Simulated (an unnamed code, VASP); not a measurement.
**SiRu in two plane-wave programs**

Aim: how closely do two programs agree when they are given the same cell, functional and k mesh? The cell is taken from a series of runs on this material, whose earlier steps may have relaxed, scaled, displaced or heated it; both programs get it as it stands.

Calculated with the unnamed code; plane waves, with VASP 6.6.1 beside it; BLYP with D3(BJ).

**1. Set-up**

The structure is cubic, space group P2_13 (No. 198). The conventional cell has a = 4.709 Å, b = 4.709 Å, c = 4.709 Å, α = 90.00°, β = 90.00°, γ = 90.00°. Nearest to Si lie 7 Ru at 2.38 to 2.70 Å. Ru has 7 Si at 2.38 to 2.70 Å nearest. Farther neighbours are not listed.

**2. The unnamed code: relaxation of cell and atoms, BLYP with D3(BJ)**

The unnamed code runs on its default PAW (the set named soft_2) files.

The relaxed volume is the usual yardstick between codes: in a stiff, nearly cubic crystal its relative difference is about their pressure difference at one cell divided by the bulk modulus.

Contents of input.yaml:

```yaml
crystal:
  lattice:
    - [4.70859538, 0.0, 0.0]
    - [0.0, 4.70859538, 0.0]
    - [0.0, 0.0, 4.70859538]
  atoms:
    - { symbol: Si, position: [0.16242227, 0.33757773, 0.66242227] }
    - { symbol: Si, position: [0.33757773, 0.66242227, 0.16242227] }
    - { symbol: Si, position: [0.66242227, 0.16242227, 0.33757773] }
    - { symbol: Si, position: [0.83757773, 0.83757773, 0.83757773] }
    - { symbol: Ru, position: [0.87059449, 0.62940551, 0.37059449] }
    - { symbol: Ru, position: [0.62940551, 0.37059449, 0.87059449] }
    - { symbol: Ru, position: [0.37059449, 0.87059449, 0.62940551] }
    - { symbol: Ru, position: [0.12940551, 0.12940551, 0.12940551] }
kpoints:
  mp_grid: { grid: [6, 6, 6] }
hamiltonian:
  xc: blyp
  dispersion: d3bj
scf:
  occupations: { method: gaussian, width: 0.01 }
output:
  forces: true
  stress: true
  eigenvalues: true
relax:
  adjacent_minimum: "off"
  f_tol: 0.005
  max_steps: 60
  cell: { stress_tol: 0.03 }
```

Started as:

```
> dft run input.yaml --threads 4 --pin off --max-ram 16384MiB --backend cpu --events-out ev --progress --plain --runs-dir out
```

Numbers of over 12 decimals in the logs are rounded to 6 here.

Output:

```text
Engine: dft, aarch64-unknown-linux-gnu
Pseudopotentials: kind: paw
Pseudopotential: Si, paw, valence charge 4, recommended cutoff 420 eV (normal), Si.paw
Pseudopotential: Ru, paw, valence charge 16, recommended cutoff 420 eV (normal), Ru.paw
Functional definition: BLYP
  parameter beta = 0.0042
  parameter a = 0.04918
  parameter b = 0.132
  parameter c = 0.2533
  parameter d = 0.349
  exchange = b88_x(beta = beta)
  correlation = lyp_c(a = a, b = b, c = c, d = d)
Crystal: 8 atoms, lattice volume = 104.394 Å³
Basis set: ecut = 420 eV, 2007 PW (Γ), exchange–correlation on 64×64×64 points (8 copies of the dense FFT grid, shifted against one another)
Bands: 48, of which v1, the nominal top of the filled ones, is band 40 counted from 1 (39 counted from 0)
Symmetry: 12 space group operations
Space group: P213 (ITA 198), of the structure as read, at distance tolerance 4.7e-5 Å
k-points: 24 of 216 (time reversal used)
Non-local potential: Si, projectors of the file, l = 0: 2, l = 1: 2, l = 2: 2
Non-local potential: Ru, projectors of the file, l = 0: 3, l = 1: 2, l = 2: 2, l = 3: 1
PAW form: soft (Blöchl's): semilocal exchange-correlation on the pseudo side does not see the compensation charge
PAW frozen core: Si, regenerated for the run's functional, and the local potential with it (the file was generated under x = pbe(κ = 0.804, μ = 0.219515), c = pbe(β = 0.066725))
PAW frozen core: Ru, regenerated for the run's functional, and the local potential with it (the file was generated under x = pbe(κ = 0.804, μ = 0.219515), c = pbe(β = 0.066725))
PAW one-centre angular grid: Si, 110 points (default); XC on 64 Gauss nodes
PAW one-centre angular grid: Ru, 590 points (default); XC on 64 Gauss nodes
Initial density: superposition of atomic densities (neutral atoms: chi_scale 0, normalization atom), corrected by the library's trained network
Initial wavefunctions: pseudopotential atomic-orbital guess
Functional: x = b88, c = lyp
SCF iter   1: F=—  HF=-26140.613765 eV  |F-HF|=—  |Δ(HF+E_count)|=         —  Δρ=1.45e-2  dr2=1.66e-1  ethr=1.77e-3  ⟨swp⟩=6.2  Hψ=4293  notcnv=0
preconditioner: auto → Resta (q_TF=auto, 2.610 Å⁻¹)  ε∞=15.2  [insulator: Δε(μ)=0.243 eV  Ē_g=6.687 eV  σ=0.010 eV  W_gap=1.00  n_scr=26 (ndim 8)  ℏωp=25.2 eV  f_vac=0.000  D(μ)=0.00/eV (n_scr^D=0)  ε∞_Penn≈15.2]
SCF iter   2: F=—  HF=-26140.589597 eV  |F-HF|=—  |Δ(HF+E_count)|=   2.42e-2  Δρ=7.53e-3  dr2=4.25e-2  ethr=2.07e-4  ⟨swp⟩=2.0  Hψ=1494  notcnv=0  defer=65
SCF iter   3: F=—  HF=-26140.582981 eV  |F-HF|=—  |Δ(HF+E_count)|=   6.62e-3  Δρ=1.52e-3  dr2=2.16e-3  ethr=5.32e-5  ⟨swp⟩=2.8  Hψ=1789  notcnv=0  defer=65
SCF iter   4: F=—  HF=-26140.582740 eV  |F-HF|=—  |Δ(HF+E_count)|=   2.41e-4  Δρ=2.29e-4  dr2=4.43e-5  ethr=2.70e-6  ⟨swp⟩=2.0  Hψ=1808  notcnv=0  defer=65
SCF iter   5: F=—  HF=-26140.582758 eV  |F-HF|=—  |Δ(HF+E_count)|=   1.76e-5  Δρ=5.41e-5  dr2=2.24e-6  ethr=5.53e-8  ⟨swp⟩=2.5  Hψ=1875  notcnv=0  defer=65
SCF iter   6: F=—  HF=-26140.582759 eV  |F-HF|=—  |Δ(HF+E_count)|=   1.18e-6  Δρ=1.10e-5  dr2=1.47e-7  ethr=2.81e-9  ⟨swp⟩=2.0  Hψ=1674  notcnv=0  defer=65
SCF iter   7: F=-26140.582759 eV  HF=-26140.582759 eV  |F-HF|=3.71e-9  |Δ(HF+E_count)|=   1.76e-8  Δρ=2.84e-6  dr2=6.59e-9  ethr=1.25e-10  ⟨swp⟩=9.2  Hψ=4451  notcnv=0
SCF 1 converged in 7 iterations: F = -26140.582759 eV  dr2 = 6.59e-9
  greatest PAW one-centre occupation: 0.999 electrons in one spin orbital (limit 2), on the Ru atom at site 4 (counted from 0), in its partial waves of l = 0
relax step   1: F+E_penalty+E_count = -26140.58275886 eV  Δ(F+E_penalty+E_count) = +0.000e0 eV  max|allowed force component| = 6.512e-2 eV/Å  Δτ_max = 0.0000 Å  P = -1.637 GPa  Ω = 104.394 Å³  (7 SCF iters, dr2 threshold 1.00e-7 eV, accepted)
[...]
relax step   4: F+E_penalty+E_count = -26140.58814208 eV  Δ(F+E_penalty+E_count) = -1.536e-4 eV  max|allowed force component| = 3.168e-4 eV/Å  Δτ_max = 0.0033 Å  P = +0.003 GPa  Ω = 103.903 Å³  energy of the carried Pulay correction = +1.586e-4 eV  (6 SCF iters, dr2 threshold 1.34e-8 eV, accepted)
[...]
relax step   5: F+E_penalty+E_count = -26140.58797003 eV  Δ(F+E_penalty+E_count) = +1.720e-4 eV  max|allowed force component| = 3.202e-4 eV/Å  Δτ_max = 0.0000 Å  P = +0.003 GPa  Ω = 103.903 Å³  stress off target by 2.74e-3 GPa  SCF on the basis re-selected at this cell (its energy is not comparable with the rows above)  (8 SCF iters)
basis re-selected at this cell: Δ(F+E_penalty+E_count) = +1.720e-4 eV, ΔP = -0.000 GPa vs the last step (what re-selecting the basis moved, of the pressure what is left beyond the Pulay correction that the steps carried, after the strain that the cell walked since its last selection, with what the two solves' SCF thresholds leave and, on support functions, any second-order correction that the steps lacked; it is no m [...]
SCF converged after 8 iterations
Free energy (F): -26140.587970 eV
Harris-Foulkes:  -26140.587970 eV  (|F-HF|=3.64e-12)
Internal energy: -26140.587970 eV  (E = F + TS)
E sigma→0 (E₀):  -26140.587970 eV
Fermi energy:    18.851295 eV
--- Per-component energies (eV) ---
  E_band       = -308.963094
  E_kinetic    = 2253.397710
  E_local      = -7013.122699  (includes V_loc(G=0)·N_el)
  E_nonlocal   = 1480.853900
  E_hartree    = 2501.046644
  E_xc         = -976.314269
  E_vxc        = -1135.037518  (∫ρ·V_xc dr)
  E_paw        = -15985.377119  (= ΣΔE_a)
  E_vpaw       = -897.146962  (= ΣTr[D̂ρ^β])
  E_aug_tail   = -0.000813  (compensation charges beyond the density's cutoff)
  E_ewald      = -8391.240520
  E_disp       = -10.244894  (pairwise vdW)
  E_core_change = 0.414090  (= ΣΔE_core)
  E_smearing   = -0.000000  (= −TS)
  E_closure    = 0.000000  (closes the sum)
  Σ components = -26140.587970   (vs F -26140.587970, Δ=0.00e0)
--- Forces (eV/Å), atoms counted from 1 ---
  atom   1  Si    -0.00032022     0.00032022    -0.00032022
  atom   2  Si     0.00032022    -0.00032022    -0.00032022
  atom   3  Si    -0.00032022    -0.00032022     0.00032022
  atom   4  Si     0.00032022     0.00032022     0.00032022
  atom   5  Ru    -0.00003643     0.00003643    -0.00003643
  atom   6  Ru     0.00003643    -0.00003643    -0.00003643
  atom   7  Ru    -0.00003643    -0.00003643     0.00003643
  atom   8  Ru     0.00003643     0.00003643     0.00003643
  max |Σ_I F_I| component: 8.33e-17 eV/Å
--- Stress (GPa, compression-positive) ---
        0.002736       0.000000       0.000000
        0.000000       0.002736      -0.000000
        0.000000      -0.000000       0.002736
  P = ⅓ Tr σ = 0.0027 GPa (0.027 kbar)
--- Band table (eV; the first three rows and the last of 24) ---
  k-point 0: bands = [... 36 lower, 18.2436, 18.2436, 18.3906, 18.3906, 19.7759, 19.7759, 19.7759, 21.9165, ... 4 higher]
  k-point 1: bands = [... 36 lower, 17.8452, 18.2767, 18.3850, 18.7260, 19.3592, 19.6458, 20.3241, 21.5955, ... 4 higher]
  k-point 2: bands = [... 36 lower, 17.6794, 18.0297, 18.4376, 18.6758, 19.1104, 19.3272, 20.8272, 21.3996, ... 4 higher]
  k-point 23: bands = [... 36 lower, 17.6590, 17.6590, 17.6590, 17.6590, 19.4586, 19.4586, 19.4586, 19.4586, ... 4 higher]
--- Relaxed structure (4 steps of the walk, 4 accepted, 1 SCFs on fresh bases) ---
  F+E_penalty+E_count = -26140.58797003 eV   max|allowed force component| = 3.202e-4 eV/Å   (the final SCF, on the basis selected at the relaxed cell)
  cell:  # Å, volume = 103.9027 Å³
    - [4.701202, 0, 0]
    - [0, 4.701202, 0.0]
    - [0, 0.0, 4.701202]
  atoms:
    - { symbol: Si, position: [0.162922, 0.337078, 0.662922] }
    - { symbol: Si, position: [0.337078, 0.662922, 0.162922] }
    - { symbol: Si, position: [0.662922, 0.162922, 0.337078] }
    - { symbol: Si, position: [0.837078, 0.837078, 0.837078] }
    - { symbol: Ru, position: [0.871785, 0.628215, 0.371785] }
    - { symbol: Ru, position: [0.628215, 0.371785, 0.871785] }
    - { symbol: Ru, position: [0.371785, 0.871785, 0.628215] }
    - { symbol: Ru, position: [0.128215, 0.128215, 0.128215] }
```

Run time: 17 s. Hardware: 4 threads of Arm Neoverse V1, shared host; peak memory 0.45 GiB.

**3. VASP: relaxation of cell and atoms, BLYP with D3(BJ)**

The same cell, functional (in two slightly different forms), mesh and smearing now go to VASP, with its own data sets.

Lines of VASP's logs that name or quote its potential files are left out.

Contents of INCAR:

```
SYSTEM = SiRu
PREC = Accurate
ENCUT = 500
EDIFF = 1E-07
NELM = 120
ISMEAR = 0
SIGMA = 0.01
LREAL = .FALSE.
ALGO = Normal
GGA = B5
ALDAX = 1
AGGAX = 1
AGGAC = 1
ALDAC = 0
IVDW = 12
VDW_S6 = 1
VDW_S8 = 2.6996
VDW_A1 = 0.4298
VDW_A2 = 4.2359
NBANDS = 44
LASPH = .TRUE.
LORBIT = 11
LWAVE = .FALSE.
LCHARG = .FALSE.
ISIF = 3
IBRION = 2
NSW = 80
EDIFFG = -0.005
GGA_COMPAT = .FALSE.
NELMIN = 4
EFERMI = MIDGAP
KPAR = 2
```

Contents of POSCAR:

```
SiRu
1.0
    4.7085950000      0.0000000000      0.0000000000
    0.0000000000      4.7085950000      0.0000000000
    0.0000000000      0.0000000000      4.7085950000
Si Ru
4 4
Direct
    0.1624223362      0.3375777700      0.6624222300
    0.3375777700      0.6624222300      0.1624223362
    0.6624222300      0.1624223362      0.3375777700
    0.8375778762      0.8375778762      0.8375778762
    0.8705945192      0.6294055870      0.3705946254
    0.6294055870      0.3705946254      0.8705945192
    0.3705946254      0.8705945192      0.6294055870
    0.1294054808      0.1294054808      0.1294054808
```

Contents of KPOINTS:

```
Automatic mesh
0
Gamma
6 6 6
0 0 0
```

Potentials, in the order of the species: Si and Ru_pv (PBE family, release 64).

Started as:

```
> mpirun -np 2 vasp_std
```

Output:

```text
[banner, memory and clock lines left out]
running    2 mpi-ranks, on    1 nodes
 distrk:  each k-point on    1 cores,    2 groups
 distr:  one band on    1 cores,    1 groups

 POSCAR found type information on POSCAR SiRu
 POSCAR found :  2 types and       8 ions
|                                                                             |
|               ----> ADVICE to this user running VASP <----                  |
|                                                                             |
|     You enforced a specific xc type in the INCAR file but a different       |
|     [... a line on the potential file left out ...]
|     I HOPE YOU KNOW WHAT YOU ARE DOING!                                     |
|                                                                             |

 LDA part: xc-table for (Slater(with rela. corr.)+VWN5), standard interpolation
 POSCAR, INCAR and KPOINTS ok, starting setup
 FFT: planning ... GRIDC
 FFT: planning ... GRID_SOFT
 FFT: planning ... GRID
 WAVECAR not read
 entering main loop
       N       E                     dE             d eps       ncg     rms          rms(c)
DAV:   1     0.729530580333E+03    0.72953E+03   -0.39876E+04  2168   0.161E+03
DAV:   2    -0.213460808495E+02   -0.75088E+03   -0.73286E+03  2192   0.480E+02
DAV:   3    -0.552181520388E+02   -0.33872E+02   -0.33256E+02  2584   0.925E+01
DAV:   4    -0.559424549191E+02   -0.72430E+00   -0.72210E+00  2504   0.123E+01
DAV:   5    -0.559562870363E+02   -0.13832E-01   -0.13828E-01  2804   0.176E+00    0.311E+01
DAV:   6    -0.537923134893E+02    0.21640E+01   -0.18340E+01  2408   0.245E+01    0.697E+00
DAV:   7    -0.534202961500E+02    0.37202E+00   -0.28996E+00  2400   0.952E+00    0.738E+00
DAV:   8    -0.533461032953E+02    0.74193E-01   -0.35710E-01  2328   0.345E+00    0.713E-01
DAV:   9    -0.533460009890E+02    0.10231E-03   -0.18577E-02  2664   0.691E-01    0.334E-01
DAV:  10    -0.533460314056E+02   -0.30417E-04   -0.29155E-03  2384   0.320E-01    0.937E-02
DAV:  11    -0.533460382573E+02   -0.68517E-05   -0.19452E-04  2488   0.831E-02    0.433E-02
DAV:  12    -0.533460456278E+02   -0.73705E-05   -0.21931E-05  2368   0.281E-02    0.995E-03
DAV:  13    -0.533460440921E+02    0.15357E-05   -0.23758E-06  2848   0.775E-03    0.367E-03
DAV:  14    -0.533460438127E+02    0.27939E-06   -0.11357E-07  1420   0.217E-03    0.126E-03
DAV:  15    -0.533460438299E+02   -0.17159E-07   -0.22088E-08  1276   0.808E-04
   1 F= -.63538246E+02 E0= -.63538246E+02  d E =-.635382E+02
[...]
2 F= -.63536901E+02 E0= -.63536901E+02  d E =0.134484E-02
[...]
3 F= -.63539169E+02 E0= -.63539169E+02  d E =-.923133E-03
[...]
4 F= -.63539635E+02 E0= -.63539635E+02  d E =-.466031E-03
[...]
5 F= -.63539940E+02 E0= -.63539940E+02  d E =-.770552E-03
[...]
6 F= -.63539972E+02 E0= -.63539972E+02  d E =-.802903E-03
 curvature:  -1.40 expect dE=-0.251E-04 dE for cont linesearch -0.738E-10
 trial: gam= 0.01979 g(F)=  0.178E-04 g(S)=  0.240E-06 ort = 0.196E-06 (trialstep = 0.119E+01)
 search vector abs. value=  0.183E-04
 bond charge predicted
       N       E                     dE             d eps       ncg     rms          rms(c)
DAV:   1    -0.533366732641E+02   -0.10399E-02   -0.31432E-03  2368   0.608E-01    0.272E-02
DAV:   2    -0.533366835606E+02   -0.10296E-04   -0.23486E-04  2164   0.103E-01    0.805E-03
DAV:   3    -0.533366827540E+02    0.80661E-06   -0.47657E-06  2404   0.134E-02    0.506E-03
DAV:   4    -0.533366824648E+02    0.28917E-06   -0.19907E-06  2264   0.685E-03    0.153E-03
DAV:   5    -0.533366823839E+02    0.80952E-07   -0.85453E-08  1308   0.138E-03
   7 F= -.63539983E+02 E0= -.63539983E+02  d E =-.104602E-04
 trial-energy change:   -0.000010  1 .order   -0.000010   -0.000022    0.000001
 step:   1.1560(harm=  1.1560)  dis= 0.00026  next Energy=   -63.539982 (dE=-0.104E-04)
 reached required accuracy - stopping structural energy minimisation
```

(Part 1 of 2 ends here.)

[Lines on the potential files, build, host, timing and source positions are cut from VASP's logs without a mark.]

[Logs are printed without paths, hosts, clocks, repeated set-up lines and the standing remarks that a program may print on its own settings, such as how far it seeks lower states.]

[Hosts, paths, dates, database ids (printed as entryN), source tags and the programs' standing remarks are cut or masked in the printed files.]

[VASP runs that did not converge can be left out without a line of their own.]
